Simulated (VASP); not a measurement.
# LiF (Griceite) (I4/mmm) in VASP: a series of runs

LiF (Griceite) is run at these levels: PBE; tasks: vibrations by perturbation theory.

Everything below comes from runs of VASP 6.6.1. Logs are shortened: lines on timing, memory, paths and dates and some standing lists are left out, and cuts for length are marked.

## 1. The cell of the first run

The structure is tetragonal, space group I4/mmm (No. 139). Conventional cell: a = 2.868 Å, b = 2.868 Å, c = 4.108 Å, α = 90.00°, β = 90.00°, γ = 90.00°. Li (site symmetry 4/mmm) has 6 F at 2.03 to 2.05 Å within 2.7 Å. Within 2.7 Å of F (site symmetry 4/mmm) lie 6 Li at 2.03 to 2.05 Å.

## 2. Vibrations by perturbation theory, PBE (zone-centre modes at uniaxial strain +1.0 %)

INCAR reads:

```
ALGO     = Normal         # electronic algorithm
EDIFF    = 1E-8           # SCF threshold, eV
ENCUT    = 520            # plane-wave cutoff, eV
GGA      = PE             # functional
IBRION   = 8              # ionic algorithm
ISIF     = 2              # what is computed and relaxed
ISMEAR   = 0              # smearing method
LASPH    = T              # aspherical terms in the spheres
LCHARG   = F              # write CHGCAR
LEPSILON = T              # dielectric tensor by DFPT
LREAL    = F              # projectors in reciprocal space
LWAVE    = F              # write WAVECAR
NBANDS   = 12             # bands
NELM     = 60             # most SCF steps
NSW      = 1              # ionic steps
PREC     = Accurate       # precision mode
SIGMA    = 0.01           # smearing width, eV
```

KPOINTS reads:

```
k-points
0
Gamma
  12 12 12
```

POSCAR reads:

```
LiF
1.0
    0.0000000000      2.0277303314      2.0539448367
    2.0277303314      0.0000000000      2.0539448367
    2.0277303314      2.0277303314      0.0000000000
Li F
1 1
Direct
    0.0000000000      0.0000000000      0.0000000000
    0.5000000000      0.5000000000      0.5000000000
```

Potentials or basis: VASP PAW PBE potentials, release 64 (Li_sv, F).

The run is started by

```console
cat potpaw_PBE.64/Li_sv/POTCAR potpaw_PBE.64/F/POTCAR > POTCAR
mpirun -np 1 vasp_std > vasp.out
```

OUTCAR:

```text
EDIFF = 1E-8
   ENCUT = 520
   GGA = PE
   IBRION = 8
   ISIF = 2
   ISMEAR = 0
   LASPH = T
   LEPSILON = T
   LREAL = F
   NELM = 60
   NSW = 1
   PREC = Accurate

 ion  position               nearest neighbor table
   1  0.000  0.000  0.000-   2 2.03   2 2.03   2 2.03   2 2.03   2 2.05   2 2.05
   2  0.500  0.500  0.500-   1 2.03   1 2.03   1 2.03   1 2.03   1 2.05   1 2.05

  LATTYP: Found a body centered tetragonal cell.
 ALAT       =     2.8676437355
 C/A-ratio  =     1.4324965206

  Lattice vectors:

 A1 = (  -2.0277303314,   0.0000000000,   2.0539448367)
 A2 = (   2.0277303314,   0.0000000000,   2.0539448367)
 A3 = (   0.0000000000,   2.0277303314,  -2.0539448367)

Analysis of symmetry for initial positions (statically):
=====================================================================
 Subroutine PRICEL returns:
 Original cell was already a primitive cell.

 Routine SETGRP: Setting up the symmetry group for a
 body centered tetragonal supercell.

 Subroutine GETGRP returns: Found 16 space group operations
 (whereof 16 operations were pure point group operations)
 out of a pool of 16 trial point group operations.

The static configuration has the point symmetry D_4h.

Analysis of symmetry for dynamics (positions and initial velocities):
=====================================================================
 Subroutine PRICEL returns:
 Original cell was already a primitive cell.

 Routine SETGRP: Setting up the symmetry group for a
 body centered tetragonal supercell.

 Subroutine GETGRP returns: Found 16 space group operations
 (whereof 16 operations were pure point group operations)
 out of a pool of 16 trial point group operations.

The dynamic configuration has the point symmetry D_4h.

 Subroutine INISYM returns: Found 16 space group operations
[... 606 lines left out ...]
     0.00433  0.00000  0.00000
     0.00000  0.00433  0.00000
     0.00000  0.00000  0.00179

 MACROSCOPIC STATIC DIELECTRIC TENSOR (including local field effects in DFT)
 ------------------------------------------------------
           2.044959     0.000000    -0.000000
           0.000000     2.044959    -0.000000
           0.000000    -0.000000     2.051295
 ------------------------------------------------------

 PIEZOELECTRIC TENSOR (including local field effects)  for field in x, y, z        (e  Angst)
          XX          YY          ZZ          XY          YZ          ZX
  --------------------------------------------------------------------------------
  x     0.00000     0.00000     0.00000     0.00000     0.00000     0.00000
  y     0.00000     0.00000     0.00000     0.00000     0.00000     0.00000
  z     0.00000     0.00000     0.00000     0.00000     0.00000     0.00000

 PIEZOELECTRIC TENSOR (including local field effects)  for field in x, y, z        (C/m^2)
          XX          YY          ZZ          XY          YZ          ZX
  --------------------------------------------------------------------------------
  x     0.00000     0.00000     0.00000     0.00000     0.00000     0.00000
  y     0.00000     0.00000     0.00000     0.00000     0.00000     0.00000
  z     0.00000     0.00000     0.00000     0.00000     0.00000     0.00000

 BORN EFFECTIVE CHARGES (including local field effects) (in |e|, cummulative output)
 ---------------------------------------------------------------------------------
 ion    1
    1     1.05418     0.00000     0.00000
    2     0.00000     1.05418     0.00000
    3     0.00000     0.00000     1.05329
 ion    2
    1    -1.05418     0.00000     0.00000
    2     0.00000    -1.05418     0.00000
    3     0.00000     0.00000    -1.05329

 INTERNAL STRAIN TENSOR FOR ION    2 for displacements in x,y,z  (eV/Angst):
          X           Y           Z          XY          YZ          ZX
  --------------------------------------------------------------------------------
  x     0.00000     0.00000     0.00000     0.00000     0.00000     0.00000
  y     0.00000     0.00000     0.00000     0.00000     0.00000     0.00000
  z     0.00000     0.00000     0.00000     0.00000     0.00000     0.00000

 SECOND DERIVATIVES (NOT SYMMETRIZED)
 ------------------------------------
               1X          1Y          1Z          2X          2Y          2Z
  1X    -1.496305    0.000000    0.000000    1.496305    0.000000    0.000000
  1Y     0.000000   -1.496305    0.000000    0.000000    1.496305    0.000000
  1Z     0.000000    0.000000   -1.126480    0.000000    0.000000    1.126480
  2X     1.482893    0.000000    0.000000   -1.482893    0.000000    0.000000
  2Y     0.000000    1.482893    0.000000    0.000000   -1.482893    0.000000
  2Z     0.000000    0.000000    1.071902    0.000000    0.000000   -1.071902

 Eigenvectors and eigenvalues of the dynamical matrix
 ----------------------------------------------------

   1 f  =    8.440671 THz    53.034298 2PiTHz  281.550465 cm-1    34.907793 meV
             X         Y         Z           dx          dy          dz
      0.000000  0.000000  0.000000     0.000000   -0.855707    0.000000
      2.027730  2.027730  2.053945     0.000000    0.517460    0.000000
[... 21 lines left out ...]
   6 f/i=    0.079332 THz     0.498460 2PiTHz    2.646245 cm-1     0.328092 meV
             X         Y         Z           dx          dy          dz
      0.000000  0.000000  0.000000     0.000000    0.000000   -0.509828
      2.027730  2.027730  2.053945     0.000000    0.000000   -0.860277

--------------------------------------------------------------------------------------------------------

 MACROSCOPIC STATIC DIELECTRIC TENSOR IONIC CONTRIBUTION
 ------------------------------------------------------
           7.992457     0.000000     0.000000
           0.000000     7.992457     0.000000
           0.000000     0.000000    10.809664
 ------------------------------------------------------

 ELASTIC MODULI CONTR FROM IONIC RELAXATION (kBar)
 Direction    XX          YY          ZZ          XY          YZ          ZX
 --------------------------------------------------------------------------------
 XX           0.0000      0.0000      0.0000      0.0000      0.0000      0.0000
 YY           0.0000      0.0000      0.0000      0.0000      0.0000      0.0000
 ZZ           0.0000      0.0000      0.0000      0.0000      0.0000      0.0000
 XY           0.0000      0.0000      0.0000      0.0000      0.0000      0.0000
 YZ           0.0000      0.0000      0.0000      0.0000      0.0000      0.0000
 ZX           0.0000      0.0000      0.0000      0.0000      0.0000      0.0000
 --------------------------------------------------------------------------------

 PIEZOELECTRIC TENSOR IONIC CONTR  for field in x, y, z        (C/m^2)
          XX          YY          ZZ          XY          YZ          ZX
  --------------------------------------------------------------------------------
  x     0.00000     0.00000     0.00000     0.00000     0.00000     0.00000
  y     0.00000     0.00000     0.00000     0.00000     0.00000     0.00000
  z     0.00000     0.00000     0.00000     0.00000     0.00000     0.00000
```

OSZICAR:

```text
N       E                     dE             d eps       ncg     rms          rms(c)
DAV:   1     0.316341922273E+02    0.31634E+02   -0.52856E+03  4024   0.837E+02
DAV:   2    -0.903112320195E+01   -0.40665E+02   -0.39751E+02  4720   0.187E+02
DAV:   3    -0.101404885218E+02   -0.11094E+01   -0.11065E+01  5132   0.271E+01
DAV:   4    -0.101526816533E+02   -0.12193E-01   -0.12193E-01  4488   0.301E+00
[... 256 lines left out ...]
RMM:   9    -0.522907558732E+00    0.14683E-05   -0.19767E-08  8422   0.822E-04    0.135E-05
RMM:  10    -0.522906964544E+00    0.59419E-06    0.25386E-08  8613   0.334E-04    0.366E-06
RMM:  11    -0.522906990035E+00   -0.25491E-07    0.12915E-07  8817   0.137E-04    0.113E-06
RMM:  12    -0.522906962221E+00    0.27814E-07    0.10885E-07  8834   0.585E-05    0.281E-07
RMM:  13    -0.522906956941E+00    0.52797E-08    0.34858E-08  8349   0.255E-05    0.212E-07
 Linear response finished
```

Wall time 6 min (1 thread of Intel Xeon Platinum 8488C (Sapphire Rapids), shared host); peak memory 0.3 GiB.

Results:

```
Electronic dielectric tensor (diagonal)                 : 2.04, 2.04, 2.05
Born charges (mean of the diagonal)                     : Li +1.05; F -1.05 e
Highest phonon frequency at Γ, LO-TO splitting left out : 282 cm⁻¹
```

Phonon frequencies in cm⁻¹ (negative: imaginary):
```csv
q point,frequencies
"(0.000, 0.000, 0.000)",-3 -1 -1 243 282 282
```

Electronic dielectric tensor:
```
2.04 0.00 0.00
0.00 2.04 0.00
0.00 0.00 2.05
```

Born effective charge tensors (e):
atom 1, Li
```
1.05 0.00 0.00
0.00 1.05 0.00
0.00 0.00 1.05
```
atom 2, F
```
-1.05  0.00  0.00
 0.00 -1.05  0.00
 0.00  0.00 -1.05
```

Caveat: the cell differs from its parent crystal (zone-centre modes at uniaxial strain +1.0 %).

## 3. Vibrations by perturbation theory, PBE (zone-centre modes at uniaxial strain +2.0 %)

INCAR reads:

```
PREC = Accurate ; ENCUT = 520
EDIFF = 1E-8 ; ISMEAR = 0
SIGMA = 0.01 ; LREAL = False
LASPH = True ; NELM = 60
ALGO = Normal ; ISIF = 2
LWAVE = False ; LCHARG = False
GGA = PE ; NBANDS = 12
IBRION = 8 ; NSW = 1
LEPSILON = True
```

KPOINTS reads:

```
regular mesh
0
Gamma
  12 12 12
```

POSCAR reads:

```
LiF
1.0
    0.0000000000      2.0221032480      2.0742809242
    2.0221032480      0.0000000000      2.0742809242
    2.0221032480      2.0221032480      0.0000000000
Li F
1 1
Direct
    0.0000000000      0.0000000000      0.0000000000
    0.5000000000      0.5000000000      0.5000000000
```

Potentials or basis: VASP PAW PBE potentials, release 64 (Li_sv, F).

The run is started by

```console
cat potpaw_PBE.64/Li_sv/POTCAR potpaw_PBE.64/F/POTCAR > POTCAR
mpirun -np 1 vasp_std > vasp.out
```

OUTCAR:

```text
PREC = Accurate
   ENCUT = 520
   EDIFF = 1E-8
   ISMEAR = 0
   LREAL = False
   LASPH = True
   NELM = 60
   ISIF = 2
   GGA = PE
   IBRION = 8
   NSW = 1
   LEPSILON = True

 ion  position               nearest neighbor table
   1  0.000  0.000  0.000-   2 2.02   2 2.02   2 2.02   2 2.02   2 2.07   2 2.07
   2  0.500  0.500  0.500-   1 2.02   1 2.02   1 2.02   1 2.02   1 2.07   1 2.07

  LATTYP: Found a body centered tetragonal cell.
 ALAT       =     2.8596858378
 C/A-ratio  =     1.4507054563

  Lattice vectors:

 A1 = (  -2.0221032480,   0.0000000000,   2.0742809242)
 A2 = (   2.0221032480,   0.0000000000,   2.0742809242)
 A3 = (   0.0000000000,   2.0221032480,  -2.0742809242)

Analysis of symmetry for initial positions (statically):
=====================================================================
 Subroutine PRICEL returns:
 Original cell was already a primitive cell.

 Routine SETGRP: Setting up the symmetry group for a
[... 674 lines left out ...]
               1X          1Y          1Z          2X          2Y          2Z
  1X    -1.586618    0.000000    0.000000    1.586618    0.000000    0.000000
  1Y     0.000000   -1.586618    0.000000    0.000000    1.586618    0.000000
  1Z     0.000000    0.000000   -0.874292    0.000000    0.000000    0.874292
  2X     1.590166    0.000000    0.000000   -1.590166    0.000000    0.000000
  2Y     0.000000    1.590166    0.000000    0.000000   -1.590166    0.000000
  2Z     0.000000    0.000000    0.849513    0.000000    0.000000   -0.849513

 Eigenvectors and eigenvalues of the dynamical matrix
 ----------------------------------------------------

   1 f  =    8.704791 THz    54.693814 2PiTHz  290.360570 cm-1    36.000106 meV
             X         Y         Z           dx          dy          dz
      0.000000  0.000000  0.000000    -0.854416    0.000000    0.000000
      2.022103  2.022103  2.074281     0.519589    0.000000    0.000000
[... 21 lines left out ...]
   6 f/i=    0.040773 THz     0.256185 2PiTHz    1.360043 cm-1     0.168624 meV
             X         Y         Z           dx          dy          dz
      0.000000  0.000000  0.000000     0.000000    0.000000    0.513740
      2.022103  2.022103  2.074281     0.000000    0.000000    0.857946

--------------------------------------------------------------------------------------------------------

 MACROSCOPIC STATIC DIELECTRIC TENSOR IONIC CONTRIBUTION
 ------------------------------------------------------
           7.473532     0.000000     0.000000
           0.000000     7.473532     0.000000
           0.000000     0.000000    13.716651
 ------------------------------------------------------

 ELASTIC MODULI CONTR FROM IONIC RELAXATION (kBar)
 Direction    XX          YY          ZZ          XY          YZ          ZX
 --------------------------------------------------------------------------------
 XX           0.0000      0.0000      0.0000      0.0000      0.0000      0.0000
 YY           0.0000      0.0000      0.0000      0.0000      0.0000      0.0000
 ZZ           0.0000      0.0000      0.0000      0.0000      0.0000      0.0000
 XY           0.0000      0.0000      0.0000      0.0000      0.0000      0.0000
 YZ           0.0000      0.0000      0.0000      0.0000      0.0000      0.0000
 ZX           0.0000      0.0000      0.0000      0.0000      0.0000      0.0000
 --------------------------------------------------------------------------------

 PIEZOELECTRIC TENSOR IONIC CONTR  for field in x, y, z        (C/m^2)
          XX          YY          ZZ          XY          YZ          ZX
  --------------------------------------------------------------------------------
  x     0.00000     0.00000     0.00000     0.00000     0.00000     0.00000
  y     0.00000     0.00000     0.00000     0.00000     0.00000     0.00000
  z     0.00000     0.00000     0.00000     0.00000     0.00000     0.00000
```

Wall time 6.2 min (1 thread of Intel Xeon Platinum 8488C (Sapphire Rapids), shared host); peak memory 0.3 GiB.

Results:

```yaml
Electronic_dielectric_tensor_diagonal: 2.04, 2.04, 2.05
Born_charges_mean_of_the_diagonal: Li +1.05; F -1.05 e
Highest_phonon_frequency_at_Γ_LO-TO_splitting_left_out: 290 cm⁻¹
```

Phonon frequencies in cm⁻¹ (negative: imaginary):
| q point | frequencies |
| --- | --- |
| (0.000, 0.000, 0.000) | -1 0 0 215 290 290 |

Electronic dielectric tensor:
```
2.04 0.00 0.00
0.00 2.04 0.00
0.00 0.00 2.05
```

Born effective charge tensors (e):
atom 1, Li
```
1.05 0.00 0.00
0.00 1.05 0.00
0.00 0.00 1.05
```
atom 2, F
```
-1.05  0.00  0.00
 0.00 -1.05  0.00
 0.00  0.00 -1.05
```

Caveat: the cell differs from its parent crystal (zone-centre modes at uniaxial strain +2.0 %).

[end of part 1 of 2]
